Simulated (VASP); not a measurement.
# LuB2Rh3 (P6/mmm) in VASP: a series of runs, part 2 of 2

VASP 6.6.1. The steps go on from the part before.

**3. Single point, PBEsol**

This run uses another cell than the first one, of 13.85 Å³/atom, 1.026 times its volume.

File INCAR:

```
SYSTEM = LuB2Rh3
PREC     = Accurate       ! precision mode
ENCUT    = 520            ! plane-wave cutoff, eV
EDIFF    = 1E-6           ! SCF threshold, eV
ISMEAR   = -1             ! smearing method
SIGMA    = 0.15           ! smearing width, eV
LREAL    = .False.        ! projectors in reciprocal space
LASPH    = .True.         ! aspherical terms in the spheres
NELM     = 100            ! most SCF steps
ALGO     = Normal         ! electronic algorithm
ISIF     = 2              ! what is computed and relaxed
LWAVE    = .False.        ! write WAVECAR
LCHARG   = .False.        ! write CHGCAR
GGA      = PS             ! functional
NBANDS   = 47             ! bands
```

File KPOINTS:

```
Automatic mesh
0
Gamma
  5 5 7
  0 0 0
```

File POSCAR:

```
LuB2Rh3
1.0
    5.4982187344      0.0000000000      0.0000000000
   -2.7491144546      4.7616004194      0.0000000000
    0.0000000000      0.0000000000      3.1732878449
Lu B Rh
1 2 3
Direct
    0.0000000000      0.0000000000      0.5000000000
    0.3333333333      0.6666666667      0.5000000000
    0.6666666667      0.3333333333      0.5000000000
    0.5000000000      0.5000000000      0.0000000000
    0.5000000000      0.0000000000      0.0000000000
    0.0000000000      0.5000000000      0.0000000000
```

Potentials or basis: VASP PAW PBE potentials, release 64 (Lu, B, Rh_pv).

Run with:

```bash
$ cat potpaw_PBE.64/Lu/POTCAR potpaw_PBE.64/B/POTCAR potpaw_PBE.64/Rh_pv/POTCAR > POTCAR
$ mpirun -np 1 vasp_std > vasp.out
```

OUTCAR:

```text
SYSTEM = LuB2Rh3
   PREC = Accurate
   ENCUT = 520
   EDIFF = 1E-6
   ISMEAR = -1
   LREAL = .False.
   LASPH = .True.
   NELM = 100
   ISIF = 2
   GGA = PS

 ion  position               nearest neighbor table
   1  0.000  0.000  0.500-   5 3.17   5 3.17   5 3.17   5 3.17   4 3.17   4 3.17   4 3.17   4 3.17
                             6 3.17   6 3.17   6 3.17   6 3.17
   2  0.333  0.667  0.500-   6 2.24   6 2.24   4 2.24   4 2.24   5 2.24   5 2.24
   3  0.667  0.333  0.500-   6 2.24   6 2.24   4 2.24   4 2.24   5 2.24   5 2.24
   4  0.500  0.500  0.000-   2 2.24   3 2.24   2 2.24   3 2.24   6 2.75   6 2.75   5 2.75   5 2.75
                             1 3.17   1 3.17   1 3.17   1 3.17
   5  0.500  0.000  0.000-   2 2.24   3 2.24   2 2.24   3 2.24   6 2.75   6 2.75   4 2.75   4 2.75
                             1 3.17   1 3.17   1 3.17   1 3.17
   6  0.000  0.500  0.000-   2 2.24   3 2.24   2 2.24   3 2.24   4 2.75   4 2.75   5 2.75   5 2.75
                             1 3.17   1 3.17   1 3.17   1 3.17

  LATTYP: Found a hexagonal cell.
 ALAT       =     5.4982187344
 C/A-ratio  =     0.5771483453

  Lattice vectors:

 A1 = (   5.4982187344,   0.0000000000,   0.0000000000)
 A2 = (  -2.7491144546,   4.7616004194,   0.0000000000)
 A3 = (   0.0000000000,   0.0000000000,   3.1732878449)

Analysis of symmetry for initial positions (statically):
=====================================================================
 Subroutine PRICEL returns:
 Original cell was already a primitive cell.

 Routine SETGRP: Setting up the symmetry group for a
 hexagonal supercell.

 Subroutine GETGRP returns: Found 24 space group operations
 (whereof 24 operations were pure point group operations)
 out of a pool of 24 trial point group operations.

The static configuration has the point symmetry D_6h.

Analysis of symmetry for dynamics (positions and initial velocities):
=====================================================================
 Subroutine PRICEL returns:
 Original cell was already a primitive cell.

 Routine SETGRP: Setting up the symmetry group for a
 hexagonal supercell.
[... 131 lines left out ...]
  Thomas-Fermi vector in A             =   2.688105
   LORBIT       =      0    0 simple, 1 ext, 2 COOP (PROOUT), +10 PAW based schemes
   GGA     = PS    functional components
   LHFCALC =     F    Hartree Fock is set to
   AEXX    =    0.0000 exact exchange contribution
   IVDW    =     0    specifies the selected vdW correction
   LEPSILON=     F    determine dielectric tensor
   LRPA    =     F    only Hartree local field effects (RPA)
 non-spin polarized calculation
  energy-cutoff  :      520.00
  volume of cell :       83.08
 maximum number of plane-waves:      2250
 NGX is ok and might be reduce to    42
   NGX = 21   NGY = 21   NGZ = 11

 number of electron      75.9999972 magnetization

 Free energy of the ion-electron system (eV)
  ---------------------------------------------------
  ext. energy  EPLUGINS =         0.00000000
  ---------------------------------------------------
  free energy    TOTEN  =       -47.52101103 eV

  energy without entropy =      -47.34063969  energy(sigma->0) =      -47.43082536

 E-fermi :   7.7585     XC(G=0): -12.8346

 val. band max:        7.6779242180   @ k =   0.2000   0.0000   0.2857
 cond. band min:       7.7967845491   @ k =   0.0000   0.0000   0.4286
 fundamental gap:      0.1188603311
 Fermi energy:         7.7584821526

 k-point     1 :       0.0000    0.0000    0.0000
  band No.  band energies     occupation
      1     -48.5431      2.00000
      2     -39.1958      2.00000
      3     -38.8584      2.00000
      4     -38.8584      2.00000
      5     -38.7964      2.00000
      6     -38.7448      2.00000
[... 989 lines left out ...]
     46      12.6730      0.00000
     47      13.3592      0.00000

------------------------ aborting loop because EDIFF is reached ----------------------------------------

  FORCE on cell =-STRESS in cart. coord.  units (eV):
  Direction    XX          YY          ZZ          XY          YZ          ZX
  --------------------------------------------------------------------------------------
  -------------------------------------------------------------------------------------
  Total       -8.8993470     -8.8993594     -8.4956905      0.0000095     -0.0000000     -0.0000000
  in kB     -171.6264790   -171.6267183   -163.8418466      0.0001834     -0.0000000     -0.0000000
  external PRESSURE =    -169.0316813 kB  Pullay stress =       0.0000000 kB

 VOLUME and BASIS-vectors are now :
 -----------------------------------------------------------------------------
  energy-cutoff  :      520.00
  volume of cell :       83.08
      direct lattice vectors                 reciprocal lattice vectors
     5.498218734  0.000000000  0.000000000     0.181877086  0.105006906  0.000000000
    -2.749114455  4.761600419  0.000000000     0.000000000  0.210013422  0.000000000
     0.000000000  0.000000000  3.173287845     0.000000000  0.000000000  0.315130568

 POSITION                                       TOTAL-FORCE (eV/Angst)
 -----------------------------------------------------------------------------------
      0.00000      0.00000      1.58664         0.000000      0.000000      0.000000
     -0.00000      3.17440      1.58664        -0.000000      0.000000      0.000000
      2.74911      1.58720      1.58664         0.000000     -0.000000      0.000000
      1.37455      2.38080      0.00000         0.000000      0.000000      0.000000
      2.74911      0.00000      0.00000         0.000000      0.000000      0.000000
     -1.37456      2.38080      0.00000         0.000000      0.000000      0.000000
 -----------------------------------------------------------------------------------
    total drift:                                0.000000      0.000000     -0.000000

  FREE ENERGIE OF THE ION-ELECTRON SYSTEM (eV)
  ---------------------------------------------------
  free  energy   TOTEN  =       -47.5210110287 eV

  energy  without entropy=      -47.3406396880  energy(sigma->0) =      -47.43082536
```

OSZICAR:

```text
N       E                     dE             d eps       ncg     rms          rms(c)
DAV:   1     0.743779782294E+03    0.74378E+03   -0.39207E+04  2965   0.451E+03
DAV:   2     0.265382473829E+02   -0.71724E+03   -0.68774E+03  2342   0.870E+02
DAV:   3    -0.458714338882E+02   -0.72410E+02   -0.68679E+02  2361   0.165E+02
DAV:   4    -0.510422568508E+02   -0.51708E+01   -0.50979E+01  2962   0.388E+01
DAV:   5    -0.512277797227E+02   -0.18552E+00   -0.18518E+00  2684   0.537E+00    0.238E+01
DAV:   6    -0.488454815082E+02    0.23823E+01   -0.27421E+01  2117   0.312E+01    0.844E+00
DAV:   7    -0.475902404748E+02    0.12552E+01   -0.65950E+00  2712   0.410E+01    0.471E+00
DAV:   8    -0.475444695505E+02    0.45771E-01   -0.76100E-01  2652   0.641E+00    0.230E+00
DAV:   9    -0.475204008405E+02    0.24069E-01   -0.98607E-02  2712   0.190E+00    0.268E-01
DAV:  10    -0.475208808336E+02   -0.47999E-03   -0.59649E-03  2668   0.506E-01    0.166E-01
DAV:  11    -0.475210306981E+02   -0.14986E-03   -0.86592E-04  2889   0.289E-01    0.310E-02
DAV:  12    -0.475210153830E+02    0.15315E-04   -0.83272E-05  2877   0.150E-01    0.235E-02
DAV:  13    -0.475210122691E+02    0.31139E-05   -0.35198E-05  2922   0.677E-02    0.965E-03
DAV:  14    -0.475210110983E+02    0.11708E-05   -0.56810E-06  2426   0.200E-02    0.118E-03
DAV:  15    -0.475210110287E+02    0.69644E-07   -0.27531E-07  1348   0.625E-03
   1 F= -.47521011E+02 E0= -.47430825E+02  d E =-.180371E+00
```

stdout:

```text
POSCAR found type information on POSCAR LuB Rh
 POSCAR found :  3 types and       6 ions
 scaLAPACK will be used
 -----------------------------------------------------------------------------
|                                                                             |
|                                                                             |
|     You enforced a specific xc type in the INCAR file but a different       |
|     I HOPE YOU KNOW WHAT YOU ARE DOING!                                     |
|                                                                             |
 -----------------------------------------------------------------------------

 LDA part: xc-table for (Slater+PW92), standard interpolation
 POSCAR, INCAR and KPOINTS ok, starting setup
 FFT: planning ... GRIDC
 FFT: planning ... GRID_SOFT
 FFT: planning ... GRID
 WAVECAR not read
 entering main loop
```

Wall time 65 s (1 thread of Intel Xeon Platinum 8488C (Sapphire Rapids), shared host); peak memory 0.24 GiB.

Results:

```yaml
Free_energy: -47.5210 eV
Pressure: -16.9 GPa
Band_gap_on_the_k_mesh: zero (band 38 reaches 8.01 eV, above the bottom of band 39 at 7.52 eV)
```

Stress tensor (GPa, compression positive):
```
-17.16   0.00   0.00
  0.00 -17.16   0.00
  0.00   0.00 -16.38
```

Levels at points of the mesh, in eV from the Fermi level:
```tsv
k point	band 35	band 36	band 37	band 38	band 39	band 40	band 41	band 42
(0.00, 0.00, 0.00)	-1.16	-1.11	-1.11	-0.88	0.51	0.88	1.12	2.09
```

Caveat: the PAW data sets were made with another functional, which shifts forces and pressure a little; spin-orbit coupling is left out, which moves the levels of the heavy elements.

**4. Single point, PBEsol**

This run uses another cell than the first one, of 14.20 Å³/atom, 1.052 times its volume.

File INCAR:

```
SYSTEM = LuB2Rh3
  ALGO = Normal
  EDIFF = 1E-6
  ENCUT = 520
  GGA = PS
  ISIF = 2
  ISMEAR = -1
  LASPH = .True.
  LCHARG = .True.
  LELF = .True.
  LREAL = .False.
  LVHAR = .True.
  LWAVE = .False.
  NBANDS = 47
  NELM = 60
  PREC = Accurate
  SIGMA = 0.15
```

File KPOINTS:

```
k-points
0
Gamma
  5 5 7
  0 0 0
```

Changes to POSCAR since step 3:

```diff
@@ -2,5 +2,5 @@
 1.0
-    5.4982187344      0.0000000000      0.0000000000
-   -2.7491144546      4.7616004194      0.0000000000
-    0.0000000000      0.0000000000      3.1732878449
+    5.5442310722      0.0000000000      0.0000000000
+   -2.7721206661      4.8014483006      0.0000000000
+    0.0000000000      0.0000000000      3.1998437895
 Lu B Rh
```

Run with:

```bash
$ cat potpaw_PBE.64/Lu/POTCAR potpaw_PBE.64/B/POTCAR potpaw_PBE.64/Rh_pv/POTCAR > POTCAR
$ mpirun -np 1 vasp_std > vasp.out
```

Run time: 65 s. Hardware: 1 thread of Intel Xeon Platinum 8488C (Sapphire Rapids), shared host; peak memory 0.24 GiB.

The run converged. Its results:

| Item | Value |
| --- | --- |
| Free energy | -47.2762 eV |
| Pressure | -20.5 GPa |
| Band gap on the k mesh | zero (band 38 reaches 7.71 eV, above the bottom of band 39 at 7.27 eV) |

Stress tensor (GPa, compression positive):
```
-20.77   0.00   0.00
  0.00 -20.77   0.00
  0.00   0.00 -20.04
```

Levels at points of the mesh, in eV from the Fermi level:
```csv
k point,band 35,band 36,band 37,band 38,band 39,band 40,band 41,band 42
"(0.00, 0.00, 0.00)",-1.13,-1.08,-1.08,-0.86,0.48,0.87,1.14,2.02
```

Caveat: the PAW data sets were made with another functional, which shifts forces and pressure a little; spin-orbit coupling is left out, which moves the levels of the heavy elements.

**5. Summary**

```csv
cell,gap on the mesh (eV),pressure (GPa)
"a = 5.451, b = 5.451, c = 3.146 Å, angles 90.0, 90.0, 120.0°, 6 atoms",none,-12.7
"a = 5.498, b = 5.498, c = 3.173 Å, angles 90.0, 90.0, 120.0°, 6 atoms",none,-16.9
"a = 5.544, b = 5.544, c = 3.200 Å, angles 90.0, 90.0, 120.0°, 6 atoms",none,-20.5
```

Alike in all rows: task single point; level PBEsol; potentials or basis VASP PAW PBE potentials, release 64 (Lu, B, Rh_pv); no spin polarisation; k mesh 5 × 5 × 7; cutoff (eV) 520; smearing fermi-dirac 0.15 eV.

Caveats: the PAW data sets were made with another functional, which shifts forces and pressure a little; spin-orbit coupling is left out, which moves the levels of the heavy elements.

Total energies depend on the potentials used, so only differences within one code and one set of settings carry meaning.
